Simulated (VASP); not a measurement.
# RbLuO2 (R-3m) in VASP: a series of runs, part 2 of 2

VASP 6.6.1.

## 4. Single point, LDA

This run uses another cell than the first one, of 17.25 Å³/atom, 1.080 times its volume.

File INCAR:

```
  PREC = Accurate
  ENCUT = 520
  EDIFF = 1E-6
  ISMEAR = 1
  SIGMA = 0.1
  LREAL = False
  LASPH = True
  NELM = 60
  ALGO = Normal
  ISIF = 2
  LWAVE = False
  LCHARG = False
  GGA = CA
  NBANDS = 31
```

File KPOINTS:

```
Automatic mesh
0
Gamma
  6 6 6
```

File POSCAR:

```
RbLuO2
1.0
    1.7441754656      1.0070048350      6.5492044558
   -1.7441754656      1.0070048350      6.5492044558
    0.0000000000     -2.0139994101      6.5492044558
Rb Lu O
1 1 2
Direct
    0.0000000000      0.0000000000      0.0000000000
    0.5000000000      0.5000000000      0.5000000000
    0.2230000000      0.2230000000      0.2230000000
    0.7770000000      0.7770000000      0.7770000000
```

Potentials or basis: VASP PAW PBE potentials, release 64 (Rb_sv, Lu, O).

The run is started by

```sh
$ cat potpaw_PBE.64/Rb_sv/POTCAR potpaw_PBE.64/Lu/POTCAR potpaw_PBE.64/O/POTCAR > POTCAR
$ mpirun -np 1 vasp_std > vasp.out
```

OUTCAR:

```text
PREC = Accurate
   ENCUT = 520
   EDIFF = 1E-6
   ISMEAR = 1
   LREAL = False
   LASPH = True
   NELM = 60
   ISIF = 2
   GGA = CA

 ion  position               nearest neighbor table
   1  0.000  0.000  0.000-   4 2.96   4 2.96   3 2.96   3 2.96   4 2.96   3 2.96   2 3.84   2 3.84
                             2 3.84   2 3.84   2 3.84   2 3.84
   2  0.500  0.500  0.500-   3 2.30   3 2.30   4 2.30   4 2.30   3 2.30   4 2.30   1 3.84   1 3.84
                             1 3.84   1 3.84   1 3.84   1 3.84
   3  0.223  0.223  0.223-   2 2.30   2 2.30   2 2.30   1 2.96   1 2.96   1 2.96
   4  0.777  0.777  0.777-   2 2.30   2 2.30   2 2.30   1 2.96   1 2.96   1 2.96

  LATTYP: Found a trigonal (rhomboedric) cell.
 ALAT       =     6.8518819164
 COS(alpha) =     0.8704040392

  Lattice vectors:

 A1 = (   1.7441754656,   1.0070048350,   6.5492044558)
 A2 = (  -1.7441754656,   1.0070048350,   6.5492044558)
 A3 = (   0.0000000000,  -2.0139994101,   6.5492044558)

Analysis of symmetry for initial positions (statically):
=====================================================================
 Subroutine PRICEL returns:
 Original cell was already a primitive cell.

 Routine SETGRP: Setting up the symmetry group for a
 trigonal (rhombohedral) supercell.

 Subroutine GETGRP returns: Found 12 space group operations
 (whereof 12 operations were pure point group operations)
 out of a pool of 12 trial point group operations.

The static configuration has the point symmetry D_3d.

Analysis of symmetry for dynamics (positions and initial velocities):
=====================================================================
 Subroutine PRICEL returns:
 Original cell was already a primitive cell.

 Routine SETGRP: Setting up the symmetry group for a
 trigonal (rhombohedral) supercell.

 Subroutine GETGRP returns: Found 12 space group operations
 (whereof 12 operations were pure point group operations)
 out of a pool of 12 trial point group operations.
[... 118 lines left out ...]
   EMIN   =  10.00;   EMAX   =-10.00  energy-range for DOS
   EFERMI =   0.00;   METHOD = LEGACY
   ISMEAR =     1;   SIGMA  =   0.10  broadening in eV -4-tet -1-fermi 0-gaus
   EFERMI_NEDOS =   21; number of points for ismear=-14 and -15
   IALGO  =     38    algorithm
   IMIX   =      4    mixing-type and parameters
     AMIX     =   0.40;   BMIX     =  1.00
     AMIX_MAG =   1.60;   BMIX_MAG =  1.00
  volume/ion in A,a.u.               =      17.25       116.44
  Fermi-wavevector in a.u.,A,eV,Ry     =   1.430016  2.702338 27.823158  2.044944
  Thomas-Fermi vector in A             =   2.549907
   LORBIT       =      0    0 simple, 1 ext, 2 COOP (PROOUT), +10 PAW based schemes
   GGA     = CA    functional components
   LHFCALC =     F    Hartree Fock is set to
   AEXX    =    0.0000 exact exchange contribution
   IVDW    =     0    specifies the selected vdW correction
   LEPSILON=     F    determine dielectric tensor
   LRPA    =     F    only Hartree local field effects (RPA)
 non-spin polarized calculation
 Methfessel and Paxton  Order N= 1 SIGMA  =   0.10
  energy-cutoff  :      520.00
  volume of cell :       69.02
 maximum number of plane-waves:      1903
 NGX is ok and might be reduce to    54
   NGX = 25   NGY = 25   NGZ = 25

 number of electron      46.0000006 magnetization

 Free energy of the ion-electron system (eV)
  ---------------------------------------------------
  ext. energy  EPLUGINS =         0.00000000
  ---------------------------------------------------
  free energy    TOTEN  =       -28.87653146 eV

  energy without entropy =      -28.87725200  energy(sigma->0) =      -28.87677164

 E-fermi :   0.7997     XC(G=0): -10.7484

 val. band max:        0.7459329827   @ k =   0.0000   0.0000   0.0000
 cond. band min:       3.6492881977   @ k =   0.0000   0.0000   0.0000
 fundamental gap:      2.9033552150
 Fermi energy:         0.7996550023

 k-point     1 :       0.0000    0.0000    0.0000
  band No.  band energies     occupation
      1     -52.3315      2.00000
      2     -25.2026      2.00000
      3     -23.5380      2.00000
      4     -23.0375      2.00000
      5     -23.0374      2.00000
      6     -15.0259      2.00000
[... 805 lines left out ...]
     30       9.9998      0.00000
     31      10.4393      0.00000

 [... further k-points ...]
[... 5 lines left out ...]
  --------------------------------------------------------------------------------------
  -------------------------------------------------------------------------------------
  Total       -4.4075167     -4.4075276     -3.1261232      0.0000000     -0.0000016      0.0000000
  in kB     -102.3162223   -102.3164744    -72.5699152      0.0000000     -0.0000379      0.0000000
  external PRESSURE =     -92.4008706 kB  Pullay stress =       0.0000000 kB

 VOLUME and BASIS-vectors are now :
 -----------------------------------------------------------------------------
  energy-cutoff  :      520.00
  volume of cell :       69.02
      direct lattice vectors                 reciprocal lattice vectors
     1.744175466  1.007004835  6.549204456     0.286668406  0.165507877  0.050896681
    -1.744175466  1.007004835  6.549204456    -0.286668406  0.165507877  0.050896681
     0.000000000 -2.013999410  6.549204456     0.000000000 -0.331015755  0.050896940

 POSITION                                       TOTAL-FORCE (eV/Angst)
 -----------------------------------------------------------------------------------
      0.00000      0.00000      0.00000         0.000000     -0.000000      0.000000
      0.00000      0.00001      9.82381        -0.000000     -0.000000      0.000000
      0.00000      0.00000      4.38142         0.000000     -0.000000     -0.090350
      0.00000      0.00001     15.26620         0.000000      0.000000      0.090350
 -----------------------------------------------------------------------------------
    total drift:                               -0.000000     -0.000000      0.000000

  FREE ENERGIE OF THE ION-ELECTRON SYSTEM (eV)
  ---------------------------------------------------
  free  energy   TOTEN  =       -28.8765314573 eV

  energy  without entropy=      -28.8772520013  energy(sigma->0) =      -28.87677164
```

OSZICAR:

```text
N       E                     dE             d eps       ncg     rms          rms(c)
DAV:   1     0.346464275111E+03    0.34646E+03   -0.20466E+04  2960   0.440E+03
DAV:   2     0.830971566161E+01   -0.33815E+03   -0.31396E+03  2609   0.669E+02
DAV:   3    -0.303146174217E+02   -0.38624E+02   -0.38032E+02  2360   0.135E+02
DAV:   4    -0.334034781591E+02   -0.30889E+01   -0.30749E+01  3392   0.313E+01
DAV:   5    -0.334584722771E+02   -0.54994E-01   -0.54964E-01  2580   0.365E+00    0.135E+01
DAV:   6    -0.291041472660E+02    0.43543E+01   -0.16574E+01  3008   0.538E+01    0.738E+00
DAV:   7    -0.290299042361E+02    0.74243E-01   -0.23751E+00  3032   0.189E+01    0.438E+00
DAV:   8    -0.289235074225E+02    0.10640E+00   -0.10515E+00  3052   0.194E+01    0.164E+00
DAV:   9    -0.288722227759E+02    0.51285E-01   -0.28655E-01  3330   0.136E+01    0.545E-01
DAV:  10    -0.288766010927E+02   -0.43783E-02   -0.65266E-02  2487   0.152E+00    0.194E-01
DAV:  11    -0.288765594839E+02    0.41609E-04   -0.19661E-03  2928   0.271E-01    0.455E-02
DAV:  12    -0.288765484193E+02    0.11065E-04   -0.22851E-04  3508   0.620E-01    0.334E-02
DAV:  13    -0.288765307001E+02    0.17719E-04   -0.79073E-05  3031   0.166E-01    0.990E-03
DAV:  14    -0.288765317515E+02   -0.10514E-05   -0.15346E-05  2992   0.301E-02    0.490E-03
DAV:  15    -0.288765314573E+02    0.29425E-06   -0.36130E-07  1629   0.238E-02
   1 F= -.28876531E+02 E0= -.28876772E+02  d E =0.720544E-03
```

It took 5.4 min on 1 thread of Intel Xeon 6975P-C, shared host; peak memory 0.35 GiB.

What came out:

```
Free energy            : -28.8765 eV
Pressure               : -9.2 GPa
Largest force          : 0.090 eV/Å
Band gap on the k mesh : 2.90 eV, direct
```

Forces in eV/Å, atoms in the order of the input:
```
Rb   0.000  0.000  0.000
Lu   0.000  0.000  0.000
O    0.000  0.000 -0.090
O    0.000  0.000  0.090
```

Caveat: the PAW data sets were made with another functional, which shifts forces and pressure a little; spin-orbit coupling is left out, which moves the levels of the heavy elements. A k mesh can miss the band edges.

## 5. Single point, LDA

This run uses another cell than the first one, of 17.89 Å³/atom, 1.120 times its volume.

File INCAR:

```
SYSTEM = RbLuO2
  PREC = Accurate
  ENCUT = 520
  EDIFF = 1E-6
  ISMEAR = 1
  SIGMA = 0.1
  LREAL = .False.
  LASPH = .True.
  NELM = 80
  ALGO = Normal
  ISIF = 2
  LWAVE = .False.
  LCHARG = .False.
  GGA = CA
  NBANDS = 31
```

File KPOINTS:

```
regular mesh
0
Gamma
  6 6 6
  0 0 0
```

File POSCAR:

```
RbLuO2
1.0
    1.7654479946      1.0192865922      6.6290806750
   -1.7654479946      1.0192865922      6.6290806750
    0.0000000000     -2.0385627994      6.6290806750
Rb Lu O
1 1 2
Direct
    0.0000000000      0.0000000000      0.0000000000
    0.5000000000      0.5000000000      0.5000000000
    0.2230000000      0.2230000000      0.2230000000
    0.7770000000      0.7770000000      0.7770000000
```

Potentials or basis: VASP PAW PBE potentials, release 64 (Rb_sv, Lu, O).

The run is started by

```sh
$ cat potpaw_PBE.64/Rb_sv/POTCAR potpaw_PBE.64/Lu/POTCAR potpaw_PBE.64/O/POTCAR > POTCAR
$ mpirun -np 1 vasp_std > vasp.out
```

OUTCAR:

```text
SYSTEM = RbLuO2
   PREC = Accurate
   ENCUT = 520
   EDIFF = 1E-6
   ISMEAR = 1
   LREAL = .False.
   LASPH = .True.
   NELM = 80
   ISIF = 2
   GGA = CA

 ion  position               nearest neighbor table
   1  0.000  0.000  0.000-   4 3.00   4 3.00   3 3.00   3 3.00   4 3.00   3 3.00   2 3.89   2 3.89
                             2 3.89   2 3.89   2 3.89   2 3.89
   2  0.500  0.500  0.500-   3 2.33   3 2.33   4 2.33   4 2.33   3 2.33   4 2.33   1 3.89   1 3.89
                             1 3.89   1 3.89   1 3.89   1 3.89
   3  0.223  0.223  0.223-   2 2.33   2 2.33   2 2.33   1 3.00   1 3.00   1 3.00
   4  0.777  0.777  0.777-   2 2.33   2 2.33   2 2.33   1 3.00   1 3.00   1 3.00

  LATTYP: Found a trigonal (rhomboedric) cell.
 ALAT       =     6.9354496880
 COS(alpha) =     0.8704040392

  Lattice vectors:

 A1 = (   1.7654479946,   1.0192865922,   6.6290806750)
 A2 = (  -1.7654479946,   1.0192865922,   6.6290806750)
 A3 = (   0.0000000000,  -2.0385627994,   6.6290806750)

Analysis of symmetry for initial positions (statically):
=====================================================================
 Subroutine PRICEL returns:
 Original cell was already a primitive cell.
[... 170 lines left out ...]
  ---------------------------------------------------
  free energy    TOTEN  =       -28.71083166 eV

  energy without entropy =      -28.71193558  energy(sigma->0) =      -28.71119963

 E-fermi :   0.5835     XC(G=0): -10.5644

 val. band max:        0.5373213440   @ k =   0.0000   0.0000   0.0000
 cond. band min:       3.2976154436   @ k =   0.0000   0.0000   0.0000
 fundamental gap:      2.7602940996
 Fermi energy:         0.5835126604

 k-point     1 :       0.0000    0.0000    0.0000
  band No.  band energies     occupation
      1     -52.6679      2.00000
      2     -25.3927      2.00000
      3     -23.8271      2.00000
      4     -23.3699      2.00000
      5     -23.3699      2.00000
      6     -15.0832      2.00000
[... 805 lines left out ...]
     30       9.6275      0.00000
     31      10.0210      0.00000

 [... further k-points ...]
[... 5 lines left out ...]
  --------------------------------------------------------------------------------------
  -------------------------------------------------------------------------------------
  Total       -5.7654974     -5.7655116     -4.2531222      0.0000000     -0.0000022      0.0000000
  in kB     -129.0604109   -129.0607289    -95.2059571      0.0000000     -0.0000497      0.0000000
  external PRESSURE =    -117.7756990 kB  Pullay stress =       0.0000000 kB

 VOLUME and BASIS-vectors are now :
 -----------------------------------------------------------------------------
  energy-cutoff  :      520.00
  volume of cell :       71.57
      direct lattice vectors                 reciprocal lattice vectors
     1.765447995  1.019286592  6.629080675     0.283214233  0.163513612  0.050283408
    -1.765447995  1.019286592  6.629080675    -0.283214233  0.163513612  0.050283408
     0.000000000 -2.038562799  6.629080675     0.000000000 -0.327027225  0.050283664

 POSITION                                       TOTAL-FORCE (eV/Angst)
 -----------------------------------------------------------------------------------
      0.00000      0.00000      0.00000        -0.000000     -0.000000      0.000000
      0.00000      0.00001      9.94362         0.000000      0.000000      0.000000
      0.00000      0.00000      4.43485        -0.000000     -0.000000     -0.295630
      0.00000      0.00001     15.45239        -0.000000      0.000000      0.295630
 -----------------------------------------------------------------------------------
    total drift:                               -0.000000     -0.000000      0.000000

  FREE ENERGIE OF THE ION-ELECTRON SYSTEM (eV)
  ---------------------------------------------------
  free  energy   TOTEN  =       -28.7108316598 eV

  energy  without entropy=      -28.7119355841  energy(sigma->0) =      -28.71119963
```

stdout:

```text
POSCAR found type information on POSCAR RbLuO
 POSCAR found :  3 types and       4 ions
 scaLAPACK will be used
 -----------------------------------------------------------------------------
|                                                                             |
|                                                                             |
|     You enforced a specific xc type in the INCAR file but a different       |
|     I HOPE YOU KNOW WHAT YOU ARE DOING!                                     |
|                                                                             |
 -----------------------------------------------------------------------------

 LDA part: xc-table for (Slater(with rela. corr.)+CA(PZ))
 , standard interpolation
 POSCAR, INCAR and KPOINTS ok, starting setup
 FFT: planning ... GRIDC
 FFT: planning ... GRID_SOFT
 FFT: planning ... GRID
 WAVECAR not read
 entering main loop
```

Run time: 5.3 min. Hardware: 1 thread of Intel Xeon 6975P-C, shared host; peak memory 0.35 GiB.

What came out:

```
Free energy            : -28.7108 eV
Pressure               : -11.8 GPa
Largest force          : 0.296 eV/Å
Band gap on the k mesh : 2.76 eV, direct
```

Forces on the atoms (eV/Å):
```
Rb   0.000  0.000  0.000
Lu   0.000  0.000  0.000
O    0.000  0.000 -0.296
O    0.000  0.000  0.296
```

Caveat: the PAW data sets were made with another functional, which shifts forces and pressure a little; spin-orbit coupling is left out, which moves the levels of the heavy elements.

## 6. Overview

| cell | gap on the mesh (eV) | pressure (GPa) | largest force (eV/Å) |
| --- | --- | --- | --- |
| a = 6.678 Å, angles 29.5°, 4 atoms | 3.03 | -2.1 | 0.42 |
| a = 6.766 Å, angles 29.5°, 4 atoms | 3.05 | -6.1 | 0.15 |
| a = 6.852 Å, angles 29.5°, 4 atoms | 2.90 | -9.2 | 0.09 |
| a = 6.935 Å, angles 29.5°, 4 atoms | 2.76 | -11.8 | 0.30 |

Alike in all rows: task single point; level LDA; potentials or basis VASP PAW PBE potentials, release 64 (Rb_sv, Lu, O); no spin polarisation; k mesh 6 × 6 × 6; cutoff (eV) 520; smearing methfessel-paxton 0.1 eV.

Caveats: the PAW data sets were made with another functional, which shifts forces and pressure a little; spin-orbit coupling is left out, which moves the levels of the heavy elements.

Total energies depend on the potentials used, so only differences within one code and one set of settings carry meaning.
